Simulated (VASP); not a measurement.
# AgAu2 (I4/mmm) in VASP: a series of runs

The runs below take AgAu2 through single point, relaxation of cell and atoms, with PBE.

Program: VASP 6.6.1. These are calculated values, not measurements. Logs are shortened: lines on timing, memory, paths and dates and some standing lists are left out, and cuts for length are marked.

## 1. The cell of the first run

Symmetry: I4/mmm, No. 139, tetragonal system. The conventional cell has a = 3.300 Å, b = 3.300 Å, c = 9.919 Å, α = 90.00°, β = 90.00°, γ = 90.00°. Within 3.8 Å of Ag (site symmetry 4/mmm) lie 10 Au at 2.86 to 3.31 Å and 4 Ag at 3.30 Å. Within 3.8 Å of Au (site symmetry 4mm) lie 5 Ag at 2.86 to 3.31 Å and 9 Au at 2.86 to 3.30 Å.

## 2. Single point, PBE

Contents of INCAR:

```
SYSTEM = AgAu2
PREC = Accurate
ENCUT = 520
EDIFF = 1E-7
ISMEAR = 0
SIGMA = 0.1
LREAL = .FALSE.
LASPH = .TRUE.
NELM = 100
ALGO = Normal
ISIF = 2
LWAVE = .FALSE.
LCHARG = .FALSE.
GGA = PE
NBANDS = 24
```

Contents of KPOINTS:

```
Automatic mesh
0
G
  14 14 14
  0 0 0
```

Contents of POSCAR:

```
AgAu2
1.0
    3.2997676736      0.0000000000      0.0000000000
    0.0000000000      3.2997676736      0.0000000000
   -1.6498838368     -1.6498838368      4.9596225527
Ag Au
1 2
Direct
    0.0000000000      0.0000000000      0.0000000000
    0.3335653887      0.3335653887      0.6671307773
    0.6664346113      0.6664346113      0.3328692227
```

Potentials or basis: VASP PAW PBE potentials, release 64 (Ag, Au).

On the command line:

```
cat potpaw_PBE.64/Ag/POTCAR potpaw_PBE.64/Au/POTCAR > POTCAR
mpirun -np 1 vasp_std > vasp.out
```

OUTCAR:

```text
SYSTEM = AgAu2
   PREC = Accurate
   ENCUT = 520
   EDIFF = 1E-7
   ISMEAR = 0
   LREAL = .FALSE.
   LASPH = .TRUE.
   NELM = 100
   ISIF = 2
   GGA = PE

 ion  position               nearest neighbor table
   1  0.000  0.000  0.000-   3 2.86   2 2.86   3 2.86   2 2.86   2 2.86   3 2.86   3 2.86   2 2.86
                             3 3.31   2 3.31
   2  0.334  0.334  0.667-   1 2.86   1 2.86   1 2.86   1 2.86   3 2.86   3 2.86   3 2.86   3 2.86
                             3 3.30   1 3.31
   3  0.666  0.666  0.333-   1 2.86   1 2.86   1 2.86   1 2.86   2 2.86   2 2.86   2 2.86   2 2.86
                             2 3.30   1 3.31

  LATTYP: Found a body centered tetragonal cell.
 ALAT       =     3.2997676736
 C/A-ratio  =     3.0060434814

  Lattice vectors:

 A1 = (   1.6498838368,  -1.6498838368,  -4.9596225527)
 A2 = (  -1.6498838368,   1.6498838368,  -4.9596225527)
 A3 = (   1.6498838368,   1.6498838368,   4.9596225527)

Analysis of symmetry for initial positions (statically):
=====================================================================
 Subroutine PRICEL returns:
 Original cell was already a primitive cell.

 Routine SETGRP: Setting up the symmetry group for a
 body centered tetragonal supercell.

 Subroutine GETGRP returns: Found 16 space group operations
 (whereof 16 operations were pure point group operations)
 out of a pool of 16 trial point group operations.

The static configuration has the point symmetry D_4h.

Analysis of symmetry for dynamics (positions and initial velocities):
=====================================================================
 Subroutine PRICEL returns:
 Original cell was already a primitive cell.

 Routine SETGRP: Setting up the symmetry group for a
 body centered tetragonal supercell.

 Subroutine GETGRP returns: Found 16 space group operations
 (whereof 16 operations were pure point group operations)
 out of a pool of 16 trial point group operations.

The dynamic configuration has the point symmetry D_4h.

 Subroutine INISYM returns: Found 16 space group operations
 (whereof 16 operations are pure point group operations),
 and found     1 'primitive' translations

----------------------------------------------------------------------------------------

                                     Primitive cell

  volume of cell :      54.0027

  direct lattice vectors                    reciprocal lattice vectors
     3.299767674  0.000000000  0.000000000     0.303051638  0.000000000  0.100814123
     0.000000000  3.299767674  0.000000000     0.000000000  0.303051638  0.100814123
    -1.649883837 -1.649883837  4.959622553     0.000000000  0.000000000  0.201628247

  length of vectors
     3.299767674  3.299767674  5.481066430     0.319380311  0.319380311  0.201628247

  position of ions in fractional coordinates (direct lattice)
     0.000000000  0.000000000  0.000000000
     0.333565389  0.333565389  0.667130777
     0.666434611  0.666434611  0.332869223

  ion indices of the primitive-cell ions
   primitive index   ion index
                 1           1
                 2           2
                 3           3

----------------------------------------------------------------------------------------

 KPOINTS: Automatic mesh

Automatic generation of k-mesh.
 Grid dimensions read from file:
 generate k-points for:   14   14   14

 Generating k-lattice:

  Cartesian coordinates                     Fractional coordinates (reciprocal lattice)
     0.021646546  0.000000000  0.007201009     0.071428571  0.000000000  0.000000000
     0.000000000  0.021646546  0.007201009     0.000000000  0.071428571  0.000000000
     0.000000000  0.000000000  0.014402018     0.000000000  0.000000000  0.071428571

  Length of vectors
     0.022812879  0.022812879  0.014402018

  Shift w.r.t. Gamma in fractional coordinates (k-lattice)
     0.000000000  0.000000000  0.000000000

 Subroutine IBZKPT returns following result:
 ===========================================

 Found    244 irreducible k-points:

 Following reciprocal coordinates:
            Coordinates               Weight
  0.000000  0.000000  0.000000      1.000000
  0.071429  0.000000 -0.000000      8.000000
  0.142857  0.000000  0.000000      8.000000
  0.214286  0.000000 -0.000000      8.000000
  0.285714  0.000000 -0.000000      8.000000
  0.357143  0.000000 -0.000000      8.000000
[... 16 lines left out ...]
  0.214286  0.142857 -0.000000     16.000000
  0.285714  0.142857 -0.000000     16.000000
 [... further k-points ...]
   k-points           NKPTS =    244   k-points in BZ     NKDIM =    244   number of bands    NBANDS=     24
   number of dos      NEDOS =    301   number of ions     NIONS =      3
   total plane-waves  NPLWV =  32928
   dimension x,y,z NGX =    28 NGY =   28 NGZ =   42
   dimension x,y,z NGXF=    56 NGYF=   56 NGZF=   84
   ions per type =               1   2
   NGX,Y,Z   is equivalent  to a cutoff of  14.11, 14.11, 12.74 a.u.
   NGXF,Y,Z  is equivalent  to a cutoff of  28.21, 28.21, 25.48 a.u.
 SYSTEM =  AgAu2
   PREC   = accura    normal or accurate (medium, high low for compatibility)
   ISTART =      0    job   : 0-new  1-cont  2-samecut
   ICHARG =      2    charge: 1-file 2-atom 10-const
   ISPIN  =      1    spin polarized calculation?
   LNONCOLLINEAR =      F non collinear calculations
   LSORBIT =      F    spin-orbit coupling
   LASPH  =      T    aspherical Exc in radial PAW
   ENCUT  =  520.0 eV  38.22 Ry    6.18 a.u.   6.14  6.14 10.19*2*pi/ulx,y,z
   NELM   =    100;   NELMIN=  2; NELMDL= -5     # of ELM steps
   EDIFF  = 0.1E-06   stopping-criterion for ELM
   LREAL  =      F    real-space projection
   EDIFFG = 0.1E-05   stopping-criterion for IOM
   NSW    =      0    number of steps for IOM
   IBRION =     -1    ionic relax: 0-MD 1-quasi-New 2-CG
   NFREE  =      0    steps in history (QN), initial steepest desc. (CG)
   ISIF   =      2    stress and relaxation
   ISYM   =      2    0-nonsym 1-usesym 2-fastsym
   POTIM  = 0.5000    time-step for ionic-motion
   TEBEG  =    0.0;   TEEND  =   0.0 temperature during run
   PSTRESS=    0.0 pullay stress
   NELECT =      33.0000    total number of electrons
   NUPDOWN=      -1.0000    fix difference up-down
   EMIN   =  10.00;   EMAX   =-10.00  energy-range for DOS
   EFERMI =   0.00;   METHOD = LEGACY
   ISMEAR =     0;   SIGMA  =   0.10  broadening in eV -4-tet -1-fermi 0-gaus
   EFERMI_NEDOS =   21; number of points for ismear=-14 and -15
   IALGO  =     38    algorithm
   IMIX   =      4    mixing-type and parameters
     AMIX     =   0.40;   BMIX     =  1.00
     AMIX_MAG =   1.60;   BMIX_MAG =  1.00
  volume/ion in A,a.u.               =      18.00       121.48
  Fermi-wavevector in a.u.,A,eV,Ry     =   1.389231  2.625265 26.258725  1.929962
  Thomas-Fermi vector in A             =   2.513281
   LORBIT       =      0    0 simple, 1 ext, 2 COOP (PROOUT), +10 PAW based schemes
   GGA     = PE    functional components
   LHFCALC =     F    Hartree Fock is set to
   AEXX    =    0.0000 exact exchange contribution
   IVDW    =     0    specifies the selected vdW correction
   LEPSILON=     F    determine dielectric tensor
   LRPA    =     F    only Hartree local field effects (RPA)
 non-spin polarized calculation
 Gauss-broadening in eV      SIGMA  =   0.10
  energy-cutoff  :      520.00
  volume of cell :       54.00
 maximum number of plane-waves:      1476
 NGX is ok and might be reduce to    28
   NGX = 13   NGY = 13   NGZ = 21

 number of electron      33.0000004 magnetization

 Free energy of the ion-electron system (eV)
  ---------------------------------------------------
  ext. energy  EPLUGINS =         0.00000000
  ---------------------------------------------------
  free energy    TOTEN  =        -9.18940030 eV

  energy without entropy =       -9.18472069  energy(sigma->0) =       -9.18706049

 E-fermi :   8.2458     XC(G=0): -12.2241

 val. band max:        8.2406840867   @ k =  -0.4286   0.5000   0.0714
 cond. band min:       8.2558851655   @ k =  -0.3571  -0.4286   0.0714
 fundamental gap:      0.0152010787
 Fermi energy:         8.2458334096

 k-point     1 :       0.0000    0.0000    0.0000
  band No.  band energies     occupation
      1      -0.4289      2.00000
      2       2.7469      2.00000
      3       2.7471      2.00000
      4       2.8087      2.00000
      5       2.8746      2.00000
      6       3.6500      2.00000
[... 16 lines left out ...]
     23      20.0239      0.00000
     24      20.4163      0.00000

 k-point     2 :       0.0714    0.0000   -0.0000
  band No.  band energies     occupation
      1      -0.3327      2.00000
      2       2.6819      2.00000
      3       2.7704      2.00000
      4       2.8612      2.00000
      5       2.9491      2.00000
      6       3.6452      2.00000
[... 16 lines left out ...]
     23      20.8115      0.00000
     24      21.0386      0.00000

 k-point     3 :       0.1429    0.0000    0.0000
  band No.  band energies     occupation
      1      -0.0501      2.00000
      2       2.6012      2.00000
      3       2.7778      2.00000
      4       2.8926      2.00000
      5       3.2139      2.00000
      6       3.6149      2.00000
[... 16 lines left out ...]
     23      21.2460      0.00000
     24      21.6034      0.00000

 k-point     4 :       0.2143    0.0000   -0.0000
  band No.  band energies     occupation
      1       0.3977      2.00000
      2       2.4958      2.00000
      3       2.6411      2.00000
      4       3.0603      2.00000
      5       3.5734      2.00000
      6       3.6138      2.00000
[... 16 lines left out ...]
     23      21.2320      0.00000
     24      21.7203      0.00000

 k-point     5 :       0.2857    0.0000   -0.0000
  band No.  band energies     occupation
      1       0.9617      2.00000
      2       2.2668      2.00000
      3       2.6082      2.00000
      4       3.2596      2.00000
      5       3.2893      2.00000
      6       3.5366      2.00000
[... 451 lines left out ...]
 k-point    22 :       0.1429    0.1429    0.0000
  band No.  band energies     occupation
      1       0.3730      2.00000
      2       2.7047      2.00000
      3       2.7781      2.00000
      4       2.8618      2.00000
      5       3.1678      2.00000
      6       3.4696      2.00000
[... 16 lines left out ...]
     23      23.5246      0.00000
     24      23.9826      0.00000

 k-point    23 :       0.2143    0.1429   -0.0000
  band No.  band energies     occupation
      1       0.8145      2.00000
      2       2.5993      2.00000
      3       2.7737      2.00000
      4       2.9374      2.00000
      5       3.2404      2.00000
      6       3.3953      2.00000
[... 16 lines left out ...]
     23      22.9345      0.00000
     24      23.2657      0.00000

 k-point    24 :       0.2857    0.1429   -0.0000
  band No.  band energies     occupation
      1       1.3354      2.00000
      2       2.3689      2.00000
      3       2.8481      2.00000
      4       3.0668      2.00000
      5       3.1255      2.00000
      6       3.3747      2.00000
[... 16 lines left out ...]
     23      21.4316      0.00000
     24      21.9940      0.00000

 [... further k-points ...]
[... 5 lines left out ...]
  --------------------------------------------------------------------------------------
  -------------------------------------------------------------------------------------
  Total       -0.0660558     -0.0660558     -0.0386178      0.0000000      0.0000000      0.0000000
  in kB       -1.9597760     -1.9597760     -1.1457314      0.0000000      0.0000000      0.0000000
  external PRESSURE =      -1.6884278 kB  Pullay stress =       0.0000000 kB

 VOLUME and BASIS-vectors are now :
 -----------------------------------------------------------------------------
  energy-cutoff  :      520.00
  volume of cell :       54.00
      direct lattice vectors                 reciprocal lattice vectors
     3.299767674  0.000000000  0.000000000     0.303051638  0.000000000  0.100814123
     0.000000000  3.299767674  0.000000000     0.000000000  0.303051638  0.100814123
    -1.649883837 -1.649883837  4.959622553     0.000000000  0.000000000  0.201628247

 POSITION                                       TOTAL-FORCE (eV/Angst)
 -----------------------------------------------------------------------------------
      0.00000      0.00000      0.00000         0.000000      0.000000      0.000000
      0.00000      0.00000      3.30872        -0.000000     -0.000000     -0.003473
      1.64988      1.64988      1.65091         0.000000      0.000000      0.003473
 -----------------------------------------------------------------------------------
    total drift:                                0.000000      0.000000     -0.000000

  FREE ENERGIE OF THE ION-ELECTRON SYSTEM (eV)
  ---------------------------------------------------
  free  energy   TOTEN  =        -9.1894002973 eV

  energy  without entropy=       -9.1847206905  energy(sigma->0) =       -9.18706049
```

It took 3.4 min on 1 thread of AMD EPYC 9R45 (Zen 5), shared host; peak memory 0.38 GiB.

What came out:

```yaml
Free_energy: -9.1894 eV
Pressure: -0.2 GPa
Largest_force: 0.003 eV/Å
Band_gap_on_the_k_mesh: zero (an odd number of electrons rules out a gap without spin polarisation)
```

Forces in eV/Å, atoms in the order of the input:
```
Ag   0.000  0.000  0.000
Au   0.000  0.000 -0.003
Au   0.000  0.000  0.003
```

Levels at points of the mesh, in eV from the Fermi level:
```csv
k point,band 13,band 14,band 15,band 16,band 17,band 18,band 19,band 20,band 21,band 22
"(0.00, 0.00, 0.00)",-3.01,-3.01,-3.00,-2.47,0.30,0.60,9.66,9.66,10.23,10.23
"(0.50, 0.00, 0.00)",-2.89,-2.44,-1.74,-1.63,-1.55,-0.20,3.48,9.05,9.08,12.66
"(0.50, 0.50, 0.00)",-2.56,-2.54,-1.77,-0.19,2.58,2.96,3.55,4.35,4.93,8.11
"(0.00, 0.00, 0.50)",-2.91,-2.41,-2.03,-2.03,-2.02,6.44,6.49,6.49,10.10,14.04
```

Caveat: spin-orbit coupling is left out, which moves the levels of the heavy elements.

## 3. Relaxation of cell and atoms, PBE

Contents of INCAR:

```
ALGO     = Normal         # electronic algorithm
EDIFF    = 1E-6           # SCF threshold, eV
EDIFFG   = -0.015         # ionic threshold
ENCUT    = 600            # plane-wave cutoff, eV
GGA      = PE             # functional
IBRION   = 2              # ionic algorithm
ISIF     = 3              # what is computed and relaxed
ISMEAR   = 0              # smearing method
LASPH    = True           # aspherical terms in the spheres
LCHARG   = False          # write CHGCAR
LREAL    = False          # projectors in reciprocal space
LWAVE    = False          # write WAVECAR
NELM     = 100            # most SCF steps
NSW      = 80             # ionic steps
PREC     = Accurate       # precision mode
SIGMA    = 0.1            # smearing width, eV
```

Contents of KPOINTS:

```
k-points
0
Gamma
  14 14 14
```

Contents of POSCAR:

```
AgAu2
1.0
    3.3020297044      0.0000000000      0.0000000000
    0.0000000000      3.3020297044      0.0000000000
   -1.6510148522     -1.6510148522      4.9530445567
Ag Au
1 2
Direct
    0.0000000000      0.0000000000      0.0000000000
    0.3333333333      0.3333333333      0.6666666667
    0.6666666667      0.6666666667      0.3333333333
```

Potentials or basis: VASP PAW PBE potentials, release 64 (Ag, Au).

On the command line:

```
cat potpaw_PBE.64/Ag/POTCAR potpaw_PBE.64/Au/POTCAR > POTCAR
mpirun -np 1 vasp_std > vasp.out
```

Run time: 5.2 min. Hardware: 1 thread of AMD EPYC 9R45 (Zen 5), shared host; peak memory 0.42 GiB.

The run converged. Its results:

```
Free energy                           : -9.1890 eV
Relaxed volume                        : 17.98 Å³/atom
Relaxed cell                          : a = 3.300 Å, b = 3.300 Å, c = 5.474 Å, α = 107.55°, β = 107.55°, γ = 90.00°
Space group after relaxing (to 0.1 Å) : I4/mmm (No. 139)
Energy gained by relaxing             : 0.0 meV/atom
Ionic steps                           : 3
Pressure after relaxing               : 0.0 GPa
Largest force after relaxing          : 0.013 eV/Å
Band gap on the k mesh                : zero (an odd number of electrons rules out a gap without spin polarisation)
```

Forces in eV/Å, atoms in the order of the input:
```
Ag   0.000  0.000  0.000
Au   0.000  0.000  0.013
Au   0.000  0.000 -0.013
```

Final structure:
```yaml
crystal:
  lattice:
    - [3.30039, 0.00000, 0.00000]
    - [0.00000, 3.30039, 0.00000]
    - [-1.65020, -1.65020, 4.95163]
  atoms:
    - { symbol: Ag, position: [0.00000, 0.00000, 0.00000] }
    - { symbol: Au, position: [0.33339, 0.33339, 0.66677] }
    - { symbol: Au, position: [0.66661, 0.66661, 0.33323] }
```

Levels at points of the mesh, in eV from the Fermi level:
```tsv
k point	band 15	band 16	band 17	band 18	band 19	band 20
(0.00, 0.00, 0.00)	-3.01	-2.47	0.32	0.62	9.66	9.66
(0.50, 0.00, 0.00)	-1.74	-1.63	-1.55	-0.20	3.50	9.06
(0.50, 0.50, 0.00)	-1.77	-0.20	2.58	2.96	3.54	4.36
(0.00, 0.00, 0.50)	-2.04	-2.04	-2.02	6.47	6.48	6.48
```

Caveat: spin-orbit coupling is left out, which moves the levels of the heavy elements.
